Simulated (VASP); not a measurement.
YCu, 2 atoms in the cell. Symmetry: Pm-3m, No. 221, cubic system. The conventional cell has a = 3.458 Å, b = 3.458 Å, c = 3.458 Å, α = 90.00°, β = 90.00°, γ = 90.00°. Y (site symmetry m-3m) is surrounded by 8 Cu at 2.99 Å. Cu (site symmetry m-3m) has 8 Y at 2.99 Å as nearest neighbours. The cell comes from a database or a generator and needn't be the stable form of this composition.

```yaml
Program: VASP 6.6.1
Task: single point
Functional: r2SCAN
Potentials_or_basis: VASP PAW PBE potentials, release 64 (Y_sv, Cu)
Cutoff: 900 eV
k_mesh: 19 × 19 × 19
Occupations: methfessel-paxton, width 0.1 eV
Spin: no spin polarisation
Further_INCAR_settings: ADDGRID = False; ALGO = Normal; EDIFF = 1e-08; NBANDS = 18
```

Potentials or basis: VASP PAW PBE potentials, release 64 (Y_sv, Cu).

Run with:

```sh
$ cat potpaw_PBE.64/Y_sv/POTCAR potpaw_PBE.64/Cu/POTCAR > POTCAR
$ mpirun -np 1 vasp_std > vasp.out
```

Hardware: 1 thread of Intel(R) Xeon(R) Platinum 8375C CPU @ 2.90GHz (Ice Lake) (shared host).

Problem. Estimate the wall time of this run.

Solution. Wall time 26 min on 1 thread of Intel(R) Xeon(R) Platinum 8375C CPU @ 2.90GHz (Ice Lake) (shared host), peak memory 0.57 GiB. Counts: scf iterations 22, k points 220.
